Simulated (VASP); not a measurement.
Here is a VASP 6.6.1 calculation.

Contents of INCAR:

```
PREC = Accurate
ENCUT = 520
EDIFF = 1E-6
ISMEAR = 0
SIGMA = 0.1
LREAL = False
LASPH = True
NELM = 80
ALGO = Fast
ISIF = 2
LWAVE = False
LCHARG = True
GGA = PE
LELF = True
LVHAR = True
NBANDS = 18
```

KPOINTS

```
Automatic mesh
0
Gamma
  12 12 12
```

Contents of POSCAR:

```
CaNb
1.0
    3.6696847855      0.0000000000      0.0000000000
    0.0000000000      3.6696847855      0.0000000000
    0.0000000000      0.0000000000      3.6696847855
Ca Nb
1 1
Direct
    0.0000000000      0.0000000000      0.0000000000
    0.5000000000      0.5000000000      0.5000000000
```

Potentials or basis: VASP PAW PBE potentials, release 64 (Ca_sv, Nb_sv).

Launch:

```sh
$ cat potpaw_PBE.64/Ca_sv/POTCAR potpaw_PBE.64/Nb_sv/POTCAR > POTCAR
$ mpirun -np 1 vasp_std > vasp.out
```

Estimate the pressure.

0.1 GPa.

What does it give for the band gap on the k mesh?

None (metal or under the smearing width).

Run time: the PBE single point behind this (2 atoms in its input) took 88 s on one MPI rank of Intel Xeon Platinum 8488C (Sapphire Rapids). The host was shared, so the time is rough.
